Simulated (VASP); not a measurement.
Here is a VASP 6.6.1 calculation.

The input INCAR:

```
PREC = Accurate ; ENCUT = 520
EDIFF = 1E-6 ; ISMEAR = -1
SIGMA = 0.1 ; LREAL = Auto
LASPH = True ; NELM = 100
ALGO = Fast ; ISIF = 2
LWAVE = False ; LCHARG = False
GGA = PE ; NBANDS = 95
```

KPOINTS

```
regular mesh
0
Gamma
  2 2 2
```

POSCAR

```
Hf8Si7Se8
1.0
    7.2235880000      0.0000000000      0.0000000000
    0.0000000000      7.2235880000      0.0000000000
    0.0000000000      0.0000000000      8.2782720000
Hf Si Se
8 7 8
Direct
   -0.0101977023      0.2397884542      0.2663590904
    0.2496806296      0.0009690475      0.7486172235
    0.0002105602      0.7488947321      0.2525663568
    0.2600897227      0.5100760176      0.7348261811
    0.4989088525      0.2501975473      0.2525679272
    0.7522994113      0.0022862600      0.7473823039
    0.4975919169      0.7475786271      0.2538029676
    0.7509831679      0.4996676167      0.7486187939
    0.0035602806      0.0001075643      0.0028112147
    0.1249469100      0.3749322359      0.0005929982
    0.2463336779      0.7497606453     -0.0016263056
    0.5017192287     -0.0018411903      0.0005925150
    0.7501165626      0.2535436683      0.0028114563
    0.4997717201      0.4963190038     -0.0016258224
    0.7481729301      0.7517052468      0.0005926358
    0.0018521267      0.2518392522      0.6225035853
    0.2489700409     -0.0006881622      0.3762338324
    0.0009215642      0.7505524955      0.6249519223
    0.2480390631      0.4980260502      0.3786820486
    0.5005660622      0.2509081360      0.6249515599
    0.7450829145     -0.0049317597      0.3817323229
    0.5048099366      0.7547952624      0.6194528278
    0.7493255429      0.4989563358      0.3762334700
```

Potentials or basis: VASP PAW PBE potentials, release 64 (Hf_pv, Si, Se).

The run is started by

```console
$ cat potpaw_PBE.64/Hf_pv/POTCAR potpaw_PBE.64/Si/POTCAR potpaw_PBE.64/Se/POTCAR > POTCAR
$ mpirun -np 1 vasp_std > vasp.out
```

Q: Predict the pressure.

A: 1.0 GPa.

Q: Estimate the band gap on the k mesh.

A: None (metal or under the smearing width).

Stress tensor (GPa, compression positive):
```
 0.22  0.29 -0.55
 0.29  0.22 -0.55
-0.55 -0.55  2.42
```

Caveat: the k mesh is coarse (spacing up to 0.43 Å⁻¹), so the values aren't converged. Spin-orbit coupling is left out, which matters for the levels of Hf.

Timing: the PBE single point behind this (23 atoms in its input) took 7.6 min (wall time) on one MPI rank of Intel Xeon Platinum 8259CL (Skylake/Cascade Lake). The host was shared, so the time is rough.
